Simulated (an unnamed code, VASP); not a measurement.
## Al2O3 (liquid Al2O3 at 2500 K): VASP beside the unnamed code

One calculation is typed for both programs; each brings its own data sets. How far apart do they land? Of the first pair: The structure shown is the start of the unnamed-code relaxation below; VASP solves that cell, so the two are compared at the walk's first step.

Calculated with the unnamed code; plane waves, with VASP 6.6.1 beside it; PBE.

### Step 1. Set-up

The cell holds 95 atoms: 38 Al and 57 O. Its edges and angles: a = 10.461 Å, b = 10.461 Å, c = 10.461 Å, α = 90.0°, β = 90.0°, γ = 90.0°. As first built, before any earlier steps moved the atoms or strained the cell (in the runner's words): 95 atoms (38 Al, 57 O) placed at random at 2.81 g/cm^3, melted at 4500 K for 20 ps at fixed volume with the Morse and Coulomb pair potential with partial charges (Pedone, Malavasi, Menziani, Cormack and Segre, J. Phys. Chem. B 110, 11780 (2006)). Snapshot at the end of a hold of 20 ps at 2500 K and fixed volume.

### Step 2. The unnamed code: relaxation, PBE

The unnamed code runs on its default PAW (the set named soft_2) files.

The two programs are compared at the cell with which this relaxation starts, whose forces are those of its first step.

input.yaml

```yaml
crystal:
  lattice:
    - [10.4611, 0.0, 0.0]
    - [0.0, 10.4611, 0.0]
    - [0.0, 0.0, 10.4611]
  atoms:
    - { symbol: Al, position: [0.87532, 0.01949, 0.36457] }
    - { symbol: Al, position: [0.64019, 0.807, 0.58795] }
    - { symbol: Al, position: [0.52206, 0.54715, 0.49682] }
    - { symbol: Al, position: [0.03395, 0.3073, 0.32816] }
    - { symbol: Al, position: [0.43102, 0.80388, 0.41156] }
    - { symbol: Al, position: [0.80294, 0.0117, 0.69281] }
    - { symbol: Al, position: [0.09131, 0.50111, 0.60307] }
    - { symbol: Al, position: [0.02628, 0.61172, 0.29764] }
    - { symbol: Al, position: [0.96377, 0.11417, 0.83919] }
    - { symbol: Al, position: [0.56193, 0.44666, 0.75629] }
    - { symbol: Al, position: [0.07314, 0.22329, 0.58461] }
    - { symbol: Al, position: [0.63549, 0.97069, 0.87413] }
    - { symbol: Al, position: [0.11305, 0.90508, 0.44798] }
    - { symbol: Al, position: [0.48008, 0.04429, 0.65557] }
    - { symbol: Al, position: [0.50582, 0.23892, 0.97068] }
    - { symbol: Al, position: [0.15694, 0.87196, 0.95729] }
    - { symbol: Al, position: [0.60593, 0.33559, 0.42377] }
    - { symbol: Al, position: [0.87336, 0.5384, 0.82453] }
    - { symbol: Al, position: [0.8435, 0.34319, 0.62936] }
    - { symbol: Al, position: [0.7827, 0.14899, 0.06662] }
    - { symbol: Al, position: [0.7479, 0.65998, 0.29796] }
    - { symbol: Al, position: [0.39201, 0.29736, 0.25772] }
    - { symbol: Al, position: [0.90862, 0.73094, 0.59442] }
    - { symbol: Al, position: [0.28747, 0.54153, 0.39381] }
    - { symbol: Al, position: [0.39972, 0.81395, 0.79737] }
    - { symbol: Al, position: [0.33596, 0.60301, 0.65078] }
    - { symbol: Al, position: [0.32618, 0.03732, 0.13944] }
    - { symbol: Al, position: [0.24523, 0.12773, 0.8673] }
    - { symbol: Al, position: [0.64938, 0.41262, 0.16256] }
    - { symbol: Al, position: [0.92895, 0.33834, 0.09541] }
[... 59 atom lines left out ...]
    - { symbol: O, position: [0.32196, 0.14143, 0.27007] }
    - { symbol: O, position: [0.39796, 0.64205, 0.41904] }
    - { symbol: O, position: [0.81574, 0.00276, 0.87557] }
    - { symbol: O, position: [0.98279, 0.41908, 0.22506] }
    - { symbol: O, position: [0.59438, 0.75326, 0.28752] }
    - { symbol: O, position: [0.22328, 0.55023, 0.78387] }
kpoints:
  mp_grid: { grid: [1, 1, 1] }
hamiltonian:
  xc: pbe
scf:
  occupations: { method: fermi_dirac, width: 0.215 }
output:
  forces: true
relax:
  f_tol: 0.03
  max_steps: 200
  cell: {}
```

Run with:

```
$ dft run input.yaml --threads 4 --pin off --max-ram 8192MiB --backend cpu --events-out ev --progress --plain --runs-dir out
```

Numbers of over 12 decimals in the logs are rounded to 6 here.

Log:

```text
band count auto-derived: 338 (N_el = 456.0; filled up to band 228; 323 by the electrons, moments and atoms)
Engine: dft, aarch64-unknown-linux-gnu
Pseudopotentials: kind: paw
Pseudopotential: Al, paw, valence charge 3, recommended cutoff 420 eV (normal), Al.paw
Pseudopotential: O, paw, valence charge 6, recommended cutoff 420 eV (normal), O.paw
Functional definition: PBE
  parameter kappa = 0.804
  parameter beta = 0.066725
  exchange = pbe_x(kappa = kappa, mu = beta*pi^2/3)
  correlation = pbe_c(beta = beta)
Crystal: 95 atoms, lattice volume = 1144.806 Å³
Basis set: ecut = 420 eV, 22335 PW (Γ), exchange–correlation on 144×144×144 points (8 copies of the dense FFT grid, shifted against one another)
Bands: 338, of which v1, the nominal top of the filled ones, is band 228 counted from 1 (227 counted from 0)
Symmetry: 1 space group operations
Space group: P1 (ITA 1), of the structure as read, at distance tolerance 1.0e-4 Å
k-points: 1
Non-local potential: Al, projectors of the file, l = 0: 2, l = 1: 2, l = 2: 1
Non-local potential: O, projectors of the file, l = 0: 2, l = 1: 2, l = 2: 1
PAW form: soft (Blöchl's): semilocal exchange-correlation on the pseudo side does not see the compensation charge
PAW one-centre angular grid: Al, 110 points (default); XC on 64 Gauss nodes
PAW one-centre angular grid: O, 110 points (default); XC on 64 Gauss nodes
Initial density: superposition of atomic densities (neutral atoms: chi_scale 0, normalization atom), corrected by the library's trained network
Initial wavefunctions: pseudopotential atomic-orbital guess
Functional: x = pbe(κ = 0.804, μ = 0.219515), c = pbe(β = 0.066725)
SCF iter   1: F=—  HF=-52852.661261 eV  |F-HF|=—  |Δ(HF+E_count)|=         —  Δρ=3.39e-3  dr2=1.65e-1  ethr=1.77e-3  ⟨swp⟩=5.0  Hψ=1442  notcnv=0  defer=44
preconditioner: auto → Resta (q_TF=auto, 2.340 Å⁻¹)  ε∞=3.4  [insulator: Δε(μ)=1.251 eV  Ē_g=14.974 eV  σ=0.215 eV  W_gap=0.88  n_scr=250 (ndim 8)  ℏωp=23.4 eV  f_vac=0.050  D(μ)=1.54/eV (n_scr^D=0)  ε∞_Penn≈3.4]
SCF iter   2: F=—  HF=-52852.650480 eV  |F-HF|=—  |Δ(HF+E_count)|=   1.08e-2  Δρ=1.99e-3  dr2=3.77e-2  ethr=3.63e-5  ⟨swp⟩=2.0  Hψ=487  notcnv=0  defer=44
SCF iter   3: F=—  HF=-52852.652919 eV  |F-HF|=—  |Δ(HF+E_count)|=   2.44e-3  Δρ=9.59e-4  dr2=1.42e-2  ethr=8.27e-6  ⟨swp⟩=2.0  Hψ=455  notcnv=0  defer=44
SCF iter   4: F=—  HF=-52852.654630 eV  |F-HF|=—  |Δ(HF+E_count)|=   1.71e-3  Δρ=6.13e-4  dr2=4.89e-3  ethr=3.11e-6  ⟨swp⟩=2.0  Hψ=454  notcnv=0  defer=44
SCF iter   5: F=—  HF=-52852.654117 eV  |F-HF|=—  |Δ(HF+E_count)|=   5.13e-4  Δρ=2.07e-4  dr2=5.19e-4  ethr=1.07e-6  ⟨swp⟩=2.0  Hψ=453  notcnv=0  defer=44
SCF iter   6: F=—  HF=-52852.654223 eV  |F-HF|=—  |Δ(HF+E_count)|=   1.06e-4  Δρ=1.22e-4  dr2=1.65e-4  ethr=1.14e-7  ⟨swp⟩=2.0  Hψ=564  notcnv=0  defer=44
SCF iter   7: F=—  HF=-52852.654246 eV  |F-HF|=—  |Δ(HF+E_count)|=   2.32e-5  Δρ=3.47e-5  dr2=1.34e-5  ethr=3.62e-8  ⟨swp⟩=2.0  Hψ=459  notcnv=0  defer=44
SCF iter   8: F=—  HF=-52852.655544 eV  |F-HF|=—  |Δ(HF+E_count)|=   1.30e-3  Δρ=2.30e-5  dr2=6.06e-6  ethr=2.93e-9  ⟨swp⟩=2.0  Hψ=510  notcnv=0  defer=44
SCF iter   9: F=—  HF=-52852.655545 eV  |F-HF|=—  |Δ(HF+E_count)|=   1.35e-6  Δρ=7.33e-6  dr2=5.91e-7  ethr=1.33e-9  ⟨swp⟩=2.0  Hψ=460  notcnv=0  defer=44
SCF iter  10: F=—  HF=-52852.655546 eV  |F-HF|=—  |Δ(HF+E_count)|=   5.86e-7  Δρ=3.99e-6  dr2=1.58e-7  ethr=1.30e-10  ⟨swp⟩=2.0  Hψ=497  notcnv=0  defer=44
SCF iter  11: F=-52852.655546 eV  HF=-52852.655546 eV  |F-HF|=6.33e-10  |Δ(HF+E_count)|=   4.15e-8  Δρ=1.68e-6  dr2=2.99e-8  ethr=2.19e-11  ⟨swp⟩=4.0  Hψ=917  notcnv=0
SCF 1 converged in 11 iterations: F = -52852.655546 eV  dr2 = 2.99e-8
  greatest PAW one-centre occupation: 0.878 electrons in one spin orbital (limit 2), on the O atom at site 43 (counted from 0), in its partial waves of l = 0
relax step   1: F+E_penalty+E_count = -52852.65554579 eV  Δ(F+E_penalty+E_count) = +0.000e0 eV  max|allowed force component| = 1.099e1 eV/Å  Δτ_max = 0.0000 Å  P = +6.817 GPa  Ω = 1144.806 Å³  (11 SCF iters, dr2 threshold 1.00e-7 eV, accepted)
Crystal: 95 atoms, lattice volume = 1148.941 Å³
Basis set: ecut = 420 eV, 22497 PW (Γ), exchange–correlation on 144×144×144 points (8 copies of the dense FFT grid, shifted against one another)
Initial density: handed on by an earlier stage of this run
Initial wavefunctions: those handed on with the density
iter 1 solved again at ethr=5.90e-4 eV; its pass at ethr=3.10e-3 eV (dr2=2.69e0 eV) is discarded
SCF iter   1: F=—  HF=-52871.436315 eV  |F-HF|=—  |Δ(HF+E_count)|=         —  Δρ=1.60e-2  dr2=2.69e0  ethr=5.90e-4  ⟨swp⟩=3.0  Hψ=1719  notcnv=0
preconditioner: auto → Resta (q_TF=auto, 2.339 Å⁻¹)  ε∞=3.4  [insulator: Δε(μ)=1.632 eV  Ē_g=15.102 eV  σ=0.215 eV  W_gap=0.95  n_scr=250 (ndim 8)  ℏωp=23.4 eV  f_vac=0.054  D(μ)=0.51/eV (n_scr^D=0)  ε∞_Penn≈3.4]
[...]
atom  90  O      0.00318027    -0.00207664    -0.00077558
  atom  91  O     -0.00110848     0.00012337    -0.00051032
  atom  92  O     -0.00066480    -0.00001289    -0.00130787
  atom  93  O      0.00009866     0.00180259     0.00045375
  atom  94  O      0.00054354    -0.00002997     0.00064485
  atom  95  O     -0.00049125    -0.00135283    -0.00055599
  max |Σ_I F_I| component: 4.03e-5 eV/Å
--- Stress (GPa, compression-positive) ---
        0.004902       0.003760      -0.002210
        0.003781       0.007983      -0.006389
       -0.002194      -0.006395       0.008229
  P = ⅓ Tr σ = 0.0070 GPa (0.070 kbar)
--- Relaxed structure (30 steps of the walk, 28 accepted, 3 SCFs on fresh bases) ---
  F+E_penalty+E_count = -52893.24622698 eV   max|allowed force component| = 6.170e-3 eV/Å   (the final SCF, on the basis selected at the relaxed cell)
  cell:  # Å, volume = 1122.6314 Å³
    - [10.272132, 0.272091, -0.090685]
    - [0.272091, 10.466141, -0.698292]
    - [-0.090685, -0.698292, 10.496450]
  atoms:
    - { symbol: Al, position: [0.825671, 0.092284, 0.313460] }
    - { symbol: Al, position: [0.605503, 0.782383, 0.622168] }
    - { symbol: Al, position: [0.496423, 0.534323, 0.518210] }
    - { symbol: Al, position: [0.047396, 0.318626, 0.303812] }
    - { symbol: Al, position: [0.387347, 0.797224, 0.406595] }
    - { symbol: Al, position: [0.757790, 0.0086721, 0.581482] }
    - { symbol: Al, position: [0.066319, 0.489823, 0.609753] }
    - { symbol: Al, position: [-0.00294528, 0.583796, 0.286447] }
    - { symbol: Al, position: [0.965251, 0.049937, 0.805396] }
    - { symbol: Al, position: [0.564116, 0.448413, 0.779204] }
    - { symbol: Al, position: [0.032453, 0.207622, 0.513935] }
    - { symbol: Al, position: [0.660031, 0.981726, 0.834473] }
    - { symbol: Al, position: [0.097251, 0.935314, 0.460559] }
    - { symbol: Al, position: [0.456646, 0.040194, 0.635419] }
    - { symbol: Al, position: [0.503596, 0.232940, 0.978617] }
    - { symbol: Al, position: [0.199090, 0.869726, 0.951807] }
    - { symbol: Al, position: [0.689785, 0.337323, 0.408431] }
    - { symbol: Al, position: [0.870195, 0.553269, 0.805509] }
    - { symbol: Al, position: [0.822895, 0.294267, 0.675207] }
    - { symbol: Al, position: [0.801862, 0.124841, 0.010315] }
    - { symbol: Al, position: [0.748020, 0.632013, 0.280420] }
    - { symbol: Al, position: [0.419340, 0.333095, 0.267187] }
    - { symbol: Al, position: [0.901845, 0.731844, 0.558928] }
    - { symbol: Al, position: [0.223048, 0.560320, 0.416661] }
[...]
- { symbol: Al, position: [0.038114, 0.029604, 0.176724] }
    - { symbol: Al, position: [0.156805, 0.455075, 0.917027] }
    - { symbol: Al, position: [0.553472, 0.086553, 0.354542] }
    - { symbol: Al, position: [0.954802, 0.681023, 0.021712] }
    - { symbol: Al, position: [0.279203, 0.112169, 0.424029] }
    - { symbol: Al, position: [0.531058, 0.802835, 0.194654] }
    - { symbol: Al, position: [0.666858, 0.643236, 0.987711] }
    - { symbol: Al, position: [0.278331, 0.601142, 0.183928] }
    - { symbol: O, position: [0.193554, 0.976371, 0.125423] }
    - { symbol: O, position: [0.146595, 0.291136, 0.938268] }
    - { symbol: O, position: [0.063357, 0.790748, -0.00807571] }
    - { symbol: O, position: [0.666195, 0.193314, 0.296682] }
    - { symbol: O, position: [0.546968, 0.602945, 0.871144] }
    - { symbol: O, position: [-0.00530627, 0.996413, 0.336101] }
    - { symbol: O, position: [0.350166, 0.102176, 0.752944] }
    - { symbol: O, position: [0.360045, 0.156468, 1.014833] }
    - { symbol: O, position: [0.150232, 0.659317, 0.300815] }
    - { symbol: O, position: [0.676912, 0.554959, 0.115316] }
    - { symbol: O, position: [0.163090, 0.244910, 0.410590] }
    - { symbol: O, position: [0.139770, 0.083829, 0.554277] }
    - { symbol: O, position: [0.699129, 0.302347, 0.564330] }
    - { symbol: O, position: [0.718626, 0.019950, 0.420316] }
    - { symbol: O, position: [0.475985, 0.871807, 0.548938] }
    - { symbol: O, position: [0.989176, 0.517548, 0.928638] }
    - { symbol: O, position: [0.520890, 0.326299, 0.859548] }
    - { symbol: O, position: [0.492612, 0.969006, 0.230747] }
    - { symbol: O, position: [0.369448, 0.904485, 0.986550] }
    - { symbol: O, position: [0.629921, 0.104247, 0.967517] }
    - { symbol: O, position: [0.442954, 0.113683, 0.491982] }
    - { symbol: O, position: [0.860994, 0.039836, 0.142154] }
    - { symbol: O, position: [0.384625, 0.730473, 0.230098] }
    - { symbol: O, position: [0.628621, 0.619999, 0.575305] }
[...]
- { symbol: O, position: [0.582573, 0.788044, 0.038142] }
    - { symbol: O, position: [0.933216, 0.606264, 0.665653] }
    - { symbol: O, position: [0.371963, 0.170993, 0.276244] }
    - { symbol: O, position: [0.378736, 0.641064, 0.454778] }
    - { symbol: O, position: [0.829533, -0.023100, 0.865052] }
    - { symbol: O, position: [1.014082, 0.429414, 0.184580] }
    - { symbol: O, position: [0.626757, 0.752665, 0.317676] }
    - { symbol: O, position: [0.179398, 0.471030, 0.754824] }
```

It took 5.7 min on 4 threads of Arm Neoverse V1, shared host; peak memory 1.3 GiB.

### Step 3. VASP: single point, PBE, start cell, pair 1

The same cell, functional, mesh and smearing now go to VASP, with its own data sets.

Lines of VASP's logs that name or quote its potential files are left out.

INCAR

```
SYSTEM = Al2O3
PREC = Accurate
ENCUT = 520
EDIFF = 1E-06
NELM = 120
ISMEAR = -1
SIGMA = 0.215
LREAL = Auto
ALGO = Normal
GGA = PE
NBANDS = 296
LORBIT = 11
LWAVE = .FALSE.
LCHARG = .FALSE.
ISIF = 2
LASPH = .TRUE.
GGA_COMPAT = .FALSE.
EFERMI = MIDGAP
NCORE = 2
```

POSCAR

```
Al2O3
1.0
   10.4611000000      0.0000000000      0.0000000000
    0.0000000000     10.4611000000      0.0000000000
    0.0000000000      0.0000000000     10.4611000000
Al O
38 57
Direct
    0.8753190391      0.0194912581      0.3645696915
    0.6401908021      0.8069992639      0.5879496420
    0.5220579098      0.5471508732      0.4968215580
    0.0339543643      0.3073003795      0.3281586066
    0.4310158588      0.8038829569      0.4115628376
    0.8029365937      0.0117004904      0.6928143312
    0.0913097093      0.5011136496      0.6030723346
    0.0262783073      0.6117234325      0.2976360039
    0.9637705404      0.1141658143      0.8391947310
    0.5619294338      0.4466643087      0.7562875797
    0.0731376242      0.2232939175      0.5846134728
    0.6354876638      0.9706914187      0.8741336953
    0.1130473851      0.9050769040      0.4479834817
    0.4800833564      0.0442878856      0.6555715938
    0.5058167879      0.2389232490      0.9706818595
    0.1569433425      0.8719637514      0.9572893864
    0.6059305427      0.3355861238      0.4237699668
    0.8733593982      0.5384041831      0.8245308811
    0.8434963818      0.3431857070      0.6293602011
    0.7826997161      0.1489900680      0.0666182333
    0.7479041401      0.6599783962      0.2979610175
    0.3920142241      0.2973587864      0.2577166837
    0.9086233761      0.7309365172      0.5944212368
    0.2874745486      0.5415300494      0.3938113583
    0.3997189588      0.8139488199      0.7973731252
    0.3359589336      0.6030054201      0.6507824225
    0.3261798472      0.0373192112      0.1394404030
    0.2452323369      0.1277303534      0.8672988500
    0.6493772165      0.4126239114      0.1625641663
    0.9289462867      0.3383391804      0.0954106165
[... 59 atom lines left out ...]
    0.3219642294      0.1414287216      0.2700672013
    0.3979600616      0.6420452916      0.4190381509
    0.8157363948      0.0027626158      0.8755675789
    0.9827933965      0.4190763878      0.2250623739
    0.5943829999      0.7532573056      0.2875223447
    0.2232843582      0.5502289434      0.7838659414
```

KPOINTS

```
Automatic mesh
0
Gamma
1 1 1
0 0 0
```

Potentials, in the order of the species: Al and O (PBE family, release 64).

Run with:

```
$ mpirun -np 8 vasp_gam
```

Log:

```text
[banner, memory and clock lines left out]
running    8 mpi-ranks, on    1 nodes
[...]
LDA part: xc-table for (Slater+PW92), standard interpolation
 POSCAR, INCAR and KPOINTS ok, starting setup
[...]
entering main loop
       N       E                     dE             d eps       ncg     rms          rms(c)
DAV:   1     0.397525505393E+04    0.39753E+04   -0.26403E+05   600   0.151E+03
DAV:   2    -0.389171410198E+03   -0.43644E+04   -0.41973E+04   752   0.356E+02
DAV:   3    -0.764206234990E+03   -0.37503E+03   -0.37179E+03   688   0.111E+02
DAV:   4    -0.771369965003E+03   -0.71637E+01   -0.71331E+01   696   0.167E+01
[...]
DAV:  17    -0.651691447379E+03   -0.85175E-06   -0.49126E-05   712   0.185E-02    0.958E-03
DAV:  18    -0.651691447911E+03   -0.53263E-06   -0.11899E-05   672   0.784E-03    0.652E-03
DAV:  19    -0.651691447863E+03    0.47890E-07   -0.14652E-06   464   0.377E-03
   1 F= -.65169145E+03 E0= -.65150220E+03  d E =-.378486E+00
```

From OUTCAR (step 3):

```text
  Total       62.7789461     32.4229663     54.3087777     23.8388670    -23.3055858    -30.6019069
  in kB       87.8602717     45.3765284     76.0061177     33.3629260    -32.6165893    -42.8279228
  external PRESSURE =      69.7476393 kB  Pullay stress =       0.0000000 kB

 POSITION                                       TOTAL-FORCE (eV/Angst)
 -----------------------------------------------------------------------------------
      9.15680      0.20390      3.81380         4.082981      3.337391     -2.876863
      6.69710      8.44210      6.15060         0.110057      4.205662      1.073966
      5.46130      5.72380      5.19730         3.723269      1.231896     -1.234688
      0.35520      3.21470      3.43290         3.737570      0.301311     -0.403725
      4.50890      8.40950      4.30540        -1.522343      1.774235     -1.665705
      8.39960      0.12240      7.24760         0.283301     -1.516055     -1.781161
      0.95520      5.24220      6.30880        -2.005679      2.947863      0.222009
      0.27490      6.39930      3.11360        -6.024227     -4.041600      3.920562
[...]
9.70600      6.88700      0.52380         0.049936     -1.107114     -3.262610
      2.94110      1.45110      4.60390        -1.949179     -0.850903      2.673289
      5.33870      8.25810      1.38750        -1.571787     -1.402871      6.520640
      6.57720      7.03690      9.87760         4.048622     -2.369618      3.453795
      3.12420      5.63260      1.38420         0.267166      1.830644      0.140633
[...]
-----------------------------------------------------------------------------------
    total drift:                               -0.005945     -0.030457     -0.005862

  FREE ENERGIE OF THE ION-ELECTRON SYSTEM (eV)
  ---------------------------------------------------
  free  energy   TOTEN  =      -651.6914478633 eV

  energy  without entropy=     -651.3129621247  energy(sigma->0) =     -651.50220499

[... 3 further parts left out ...]
[key lines of the parts left out:]
E-fermi :   4.8109
```

The run ends at a pressure of 6.97 GPa, with forces up to 13 eV/Å.

(Part 1 of 2 ends here.)

[Lines on the potential files, build, host, timing and source positions are cut from VASP's logs without a mark.]

[Logs are printed without paths, hosts, clocks, repeated set-up lines and the standing remarks that a program may print on its own settings, such as how far it seeks lower states.]

[Hosts, paths, dates, database ids (printed as entryN), source tags and the programs' standing remarks are cut or masked in the printed files.]

[VASP runs that did not converge can be left out without a line of their own.]
